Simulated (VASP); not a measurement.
# MnAu (Pm-3m) in VASP: notebook, part 2 of 2

VASP 6.6.1. Earlier steps stand in the parts before.

## 3. Relaxation of cell and atoms, PBEsol, collinear spin, ferromagnetic start, target pressure 25 GPa, at which the enthalpy is minimised

This run uses another cell than the first one, of 13.70 Å³/atom.

INCAR reads:

```
PREC = Accurate
ENCUT = 600
EDIFF = 1E-6
ISMEAR = 0
SIGMA = 0.1
LREAL = F
LASPH = T
NELM = 150
ALGO = Normal
ISIF = 3
LWAVE = F
LCHARG = F
ISPIN = 2
MAGMOM = 4.03 0.15
LORBIT = 11
LMAXMIX = 4
GGA = PS
IBRION = 2
NSW = 70
EDIFFG = -0.008
PSTRESS = 250.0
```

KPOINTS reads:

```
Automatic mesh
0
Gamma
  14 14 14
```

POSCAR reads:

```
MnAu
1.0
    3.0145792700      0.0000000000      0.0000000000
    0.0000000000      3.0145792700      0.0000000000
    0.0000000000      0.0000000000      3.0145792700
Mn Au
1 1
Direct
    0.5000000000      0.5000000000      0.5000000000
    0.0000000000      0.0000000000      0.0000000000
```

Potentials or basis: VASP PAW PBE potentials, release 64 (Mn_pv, Au).

Started as:

```
$ cat potpaw_PBE.64/Mn_pv/POTCAR potpaw_PBE.64/Au/POTCAR > POTCAR
$ mpirun -np 1 vasp_std > vasp.out
```

Wall time 2.5 min (1 thread of Intel Xeon Platinum 8259CL at 2.50GHz (Skylake/Cascade Lake), shared host); peak memory 0.25 GiB.

It converged, with:

```yaml
Free_energy: -13.1841 eV
Relaxed_volume: 13.74 Å³/atom
Relaxed_cell: a = 3.018 Å, b = 3.018 Å, c = 3.018 Å, α = 90.00°, β = 90.00°, γ = 90.00°
Space_group_after_relaxing_to_0.1_Å: Pm-3m (No. 221)
Energy_change_on_relaxing_the_run_minimises_the_enthalpy: -6.9 meV/atom
Ionic_steps: 3
Pressure_after_relaxing: 25.0 GPa
Net_moment: 3.75 μB per cell
Site_moments: Mn +3.52; Au +0.10 μB
Valence_electrons_inside_the_program's_atomic_spheres: Mn 11.67; Au 9.95
```

The path:
```csv
step,energy change (eV),largest force (eV/Å),pressure (GPa),volume (Å³)
1,0.0000,0.0000,25.61,27.40
2,-0.0321,0.0000,24.01,27.60
3,-0.0137,0.0000,24.98,27.48
```

Final structure:
```
CELL_PARAMETERS angstrom
3.01775 0.00000 0.00000
0.00000 3.01775 0.00000
0.00000 0.00000 3.01775
ATOMIC_POSITIONS crystal
Mn 0.50000 0.50000 0.50000
Au 0.00000 0.00000 0.00000
```

Levels at points of the mesh, in eV from the Fermi level:
Spin up:
```csv
k point,band 11,band 12,band 13,band 14,band 15,band 16,band 17,band 18
"(0.00, 0.00, 0.00)",-2.15,-0.97,-0.97,-0.97,6.93,6.93,6.93,14.58
"(0.50, 0.00, 0.00)",-2.61,-2.61,-2.10,-1.89,-0.72,13.39,13.86,13.86
"(0.50, 0.50, 0.00)",-1.44,-1.24,-1.24,-0.65,-0.65,3.78,6.87,13.52
"(0.50, 0.50, 0.50)",-3.12,-1.40,-1.40,4.37,6.46,6.46,6.46,6.92
```
Spin down:
| k point | band 6 | band 7 | band 8 | band 9 | band 10 | band 11 | band 12 | band 13 | band 14 | band 15 |
| --- | --- | --- | --- | --- | --- | --- | --- | --- | --- | --- |
| (0.00, 0.00, 0.00) | -7.22 | -4.47 | -4.47 | -4.47 | 0.70 | 0.70 | 2.02 | 2.02 | 2.02 | 7.45 |
| (0.50, 0.00, 0.00) | -5.15 | -5.15 | -4.72 | -4.06 | -1.95 | -0.63 | 0.29 | 0.29 | 1.35 | 2.59 |
| (0.50, 0.50, 0.00) | -5.61 | -5.61 | -3.09 | -1.52 | -0.82 | -0.82 | 1.11 | 2.16 | 2.16 | 2.24 |
| (0.50, 0.50, 0.50) | -6.67 | -3.03 | -3.03 | -1.89 | -1.89 | -1.89 | 2.30 | 2.30 | 4.41 | 7.87 |

Caveat: the cell is relaxed towards a set pressure, so the run minimises the enthalpy, not the energy; the PAW data sets were made with another functional, which shifts forces and pressure a little; spin-orbit coupling is left out, which moves the levels of the heavy elements.

## 4. Relaxation of cell and atoms, PBEsol, collinear spin, ferromagnetic start, target pressure 12 GPa, at which the enthalpy is minimised

This run uses another cell than the first one, of 14.57 Å³/atom.

INCAR reads:

```
SYSTEM = MnAu
ALGO     = Normal         ! electronic algorithm
EDIFF    = 1E-6           ! SCF threshold, eV
EDIFFG   = -0.008         ! ionic threshold
ENCUT    = 600            ! plane-wave cutoff, eV
GGA      = PS             ! functional
IBRION   = 2              ! ionic algorithm
ISIF     = 3              ! what is computed and relaxed
ISMEAR   = 0              ! smearing method
ISPIN    = 2              ! spin polarisation
LASPH    = .True.         ! aspherical terms in the spheres
LCHARG   = .False.        ! write CHGCAR
LMAXMIX  = 4              ! l up to which the mixer works
LORBIT   = 11             ! projections on sites
LREAL    = .False.        ! projectors in reciprocal space
LWAVE    = .False.        ! write WAVECAR
MAGMOM   = 4.13 0.13      ! initial moments
NELM     = 150            ! most SCF steps
NSW      = 70             ! ionic steps
PREC     = Accurate       ! precision mode
PSTRESS  = 120.0        
SIGMA    = 0.1            ! smearing width, eV
```

KPOINTS reads:

```
k-points
0
Gamma
  14 14 14
  0 0 0
```

POSCAR reads:

```
MnAu
1.0
    3.0774311435      0.0000000000      0.0000000000
    0.0000000000      3.0774311435      0.0000000000
    0.0000000000      0.0000000000      3.0774311435
Mn Au
1 1
Direct
    0.5000000000      0.5000000000      0.5000000000
    0.0000000000      0.0000000000      0.0000000000
```

Started as:

```
$ cat potpaw_PBE.64/Mn_pv/POTCAR potpaw_PBE.64/Au/POTCAR > POTCAR
$ mpirun -np 1 vasp_std > vasp.out
```

Wall time 6.4 min (1 thread of Intel Xeon Platinum 8259CL at 2.50GHz (Skylake/Cascade Lake), shared host); peak memory 0.27 GiB.

Results (log left out):

| Property | Result |
| --- | --- |
| Free energy | -13.3809 eV |
| Relaxed volume | 14.60 Å³/atom |
| Relaxed cell | a = 3.079 Å, b = 3.079 Å, c = 3.079 Å, α = 90.00°, β = 90.00°, γ = 90.00° |
| Space group after relaxing (to 0.1 Å) | Pm-3m (No. 221) |
| Energy change on relaxing (the run minimises the enthalpy) | -2.1 meV/atom |
| Ionic steps | 5 |
| Pressure after relaxing | 12.0 GPa |
| Net moment | 3.91 μB per cell |
| Site moments | Mn +3.67; Au +0.09 μB |
| Valence electrons inside the program's atomic spheres | Mn 11.57; Au 9.86 |

Step by step:
```tsv
step	energy change (eV)	largest force (eV/Å)	pressure (GPa)	volume (Å³)
1	0.0000	0.0000	12.28	29.15
2	-0.0080	0.0000	11.71	29.25
3	-0.0049	0.0000	11.89	29.21
4	-0.0035	0.0000	12.14	29.19
5	-0.0043	0.0000	12.01	29.20
```

Final structure:
```cif
data_structure
_symmetry_space_group_name_H-M 'P 1'
_symmetry_Int_Tables_number 1
_cell_length_a 3.0794
_cell_length_b 3.0794
_cell_length_c 3.0794
_cell_angle_alpha 90.000
_cell_angle_beta 90.000
_cell_angle_gamma 90.000
_cell_volume 29.20
loop_
_atom_site_label
_atom_site_type_symbol
_atom_site_fract_x
_atom_site_fract_y
_atom_site_fract_z
_atom_site_occupancy
Mn1 Mn 0.50000 0.50000 0.50000 1
Au1 Au 0.00000 0.00000 0.00000 1
```

Levels at points of the mesh, in eV from the Fermi level:
Spin up:
```
           k point  band 12  band 13  band 14  band 15  band 16  band 17
(0.00, 0.00, 0.00)    -1.18    -1.18    -1.18     6.63     6.63     6.63
(0.50, 0.00, 0.00)    -2.65    -2.15    -2.01    -0.95    12.94    13.20
(0.50, 0.50, 0.00)    -1.17    -1.17    -0.89    -0.89     3.28     6.20
(0.50, 0.50, 0.50)    -1.60    -1.60     3.91     6.08     6.08     6.08
```
Spin down:
```
           k point  band 7  band 8  band 9  band 10  band 11  band 12  band 13  band 14
(0.00, 0.00, 0.00)   -4.29   -4.29   -4.29     0.75     0.75     1.96     1.96     1.96
(0.50, 0.00, 0.00)   -4.92   -4.48   -3.94    -2.02    -0.40     0.39     0.39     1.38
(0.50, 0.50, 0.00)   -5.31   -3.06   -1.51    -0.75    -0.75     1.13     2.06     2.06
(0.50, 0.50, 0.50)   -3.00   -3.00   -1.66    -1.66    -1.66     2.26     2.26     3.93
```

Caveat: the cell is relaxed towards a set pressure, so the run minimises the enthalpy, not the energy; the PAW data sets were made with another functional, which shifts forces and pressure a little; spin-orbit coupling is left out, which moves the levels of the heavy elements.

## 5. Relaxation of cell and atoms, PBEsol, collinear spin, ferromagnetic start, target pressure 50 GPa, at which the enthalpy is minimised

This run uses another cell than the first one, of 12.69 Å³/atom.

Changes to INCAR since step 4:

```diff
@@ -16,3 +16,3 @@
 LWAVE    = .False.        ! write WAVECAR
-MAGMOM   = 4.13 0.13      ! initial moments
+MAGMOM   = 3.83 0.16      ! initial moments
 NELM     = 150            ! most SCF steps
@@ -20,3 +20,3 @@
 PREC     = Accurate       ! precision mode
-PSTRESS  = 120.0        
+PSTRESS  = 500.0        
 SIGMA    = 0.1            ! smearing width, eV
```

KPOINTS is that of step 4.

POSCAR reads:

```
MnAu
1.0
    2.9386962025      0.0000000000      0.0000000000
    0.0000000000      2.9386962025      0.0000000000
    0.0000000000      0.0000000000      2.9386962025
Mn Au
1 1
Direct
    0.5000000000      0.5000000000      0.5000000000
    0.0000000000      0.0000000000      0.0000000000
```

Started as:

```
$ cat potpaw_PBE.64/Mn_pv/POTCAR potpaw_PBE.64/Au/POTCAR > POTCAR
$ mpirun -np 1 vasp_std > vasp.out
```

Wall time 2.4 min (1 thread of Oxide Virtual Turin-like, shared host); peak memory 0.21 GiB.

The run converged. Its results:

```yaml
Free_energy: -12.6850 eV
Relaxed_volume: 12.65 Å³/atom
Relaxed_cell: a = 2.935 Å, b = 2.935 Å, c = 2.935 Å, α = 90.00°, β = 90.00°, γ = 90.00°
Space_group_after_relaxing_to_0.1_Å: Pm-3m (No. 221)
Energy_change_on_relaxing_the_run_minimises_the_enthalpy: +12.8 meV/atom
Ionic_steps: 3
Pressure_after_relaxing: 50.0 GPa
Net_moment: 3.56 μB per cell
Site_moments: Mn +3.32; Au +0.13 μB
Valence_electrons_inside_the_program's_atomic_spheres: Mn 11.83; Au 10.09
```

The path:
```tsv
step	energy change (eV)	largest force (eV/Å)	pressure (GPa)	volume (Å³)
1	0.0000	0.0000	48.75	25.38
2	0.1157	0.0000	53.85	25.02
3	0.0257	0.0000	50.04	25.30
```

Final structure:
```xyz
2
Lattice="2.9355 0.0000 0.0000 0.0000 2.9355 0.0000 0.0000 0.0000 2.9355" Properties=species:S:1:pos:R:3 pbc="T T T"
Mn    1.4677    1.4677    1.4677
Au    0.0000    0.0000    0.0000
```

Levels at points of the mesh, in eV from the Fermi level:
Spin up:
```
           k point  band 10  band 11  band 12  band 13  band 14  band 15  band 16  band 17  band 18
(0.00, 0.00, 0.00)    -2.00    -2.00    -0.65    -0.65    -0.65     7.38     7.38     7.38    16.22
(0.50, 0.00, 0.00)    -3.67    -2.57    -2.57    -1.97    -1.73    -0.38    14.03    14.83    14.83
(0.50, 0.50, 0.00)    -1.79    -1.30    -1.30    -1.16    -0.29    -0.29     4.56     7.90    13.85
(0.50, 0.50, 0.50)    -3.13    -3.13    -1.11    -1.11     5.08     7.04     7.04     7.04     7.69
```
Spin down:
```csv
k point,band 6,band 7,band 8,band 9,band 10,band 11,band 12,band 13,band 14,band 15
"(0.00, 0.00, 0.00)",-7.88,-4.70,-4.70,-4.70,0.65,0.65,2.14,2.14,2.14,7.90
"(0.50, 0.00, 0.00)",-5.45,-5.45,-5.04,-4.20,-1.81,-0.97,0.14,0.14,1.32,2.72
"(0.50, 0.50, 0.00)",-6.03,-6.03,-3.10,-1.50,-0.88,-0.88,1.10,2.30,2.35,2.35
"(0.50, 0.50, 0.50)",-7.16,-3.02,-3.02,-2.19,-2.19,-2.19,2.36,2.36,5.14,8.43
```

Caveat: the cell is relaxed towards a set pressure, so the run minimises the enthalpy, not the energy; the PAW data sets were made with another functional, which shifts forces and pressure a little; spin-orbit coupling is left out, which moves the levels of the heavy elements.

## 6. The runs side by side

```csv
cell,gap on the mesh (eV),pressure (GPa),moment (μB)
"relaxed to 25 GPa from a = 3.015 Å, 2 atoms",none,25.0,3.75
"relaxed to 12 GPa from a = 3.077 Å, 2 atoms",none,12.0,3.91
"relaxed to 50 GPa from a = 2.939 Å, 2 atoms",none,50.0,3.56
```

Alike in all rows: task relaxation of cell and atoms; level PBEsol; potentials or basis VASP PAW PBE potentials, release 64 (Mn_pv, Au); spin collinear, ferromagnetic start; k mesh 14 × 14 × 14; cutoff (eV) 600; smearing gaussian 0.1 eV.

Caveats: the cell is relaxed towards a set pressure, so the run minimises the enthalpy, not the energy; the PAW data sets were made with another functional, which shifts forces and pressure a little; spin-orbit coupling is left out, which moves the levels of the heavy elements.

Absolute energies hang on the potentials; compare differences alone.
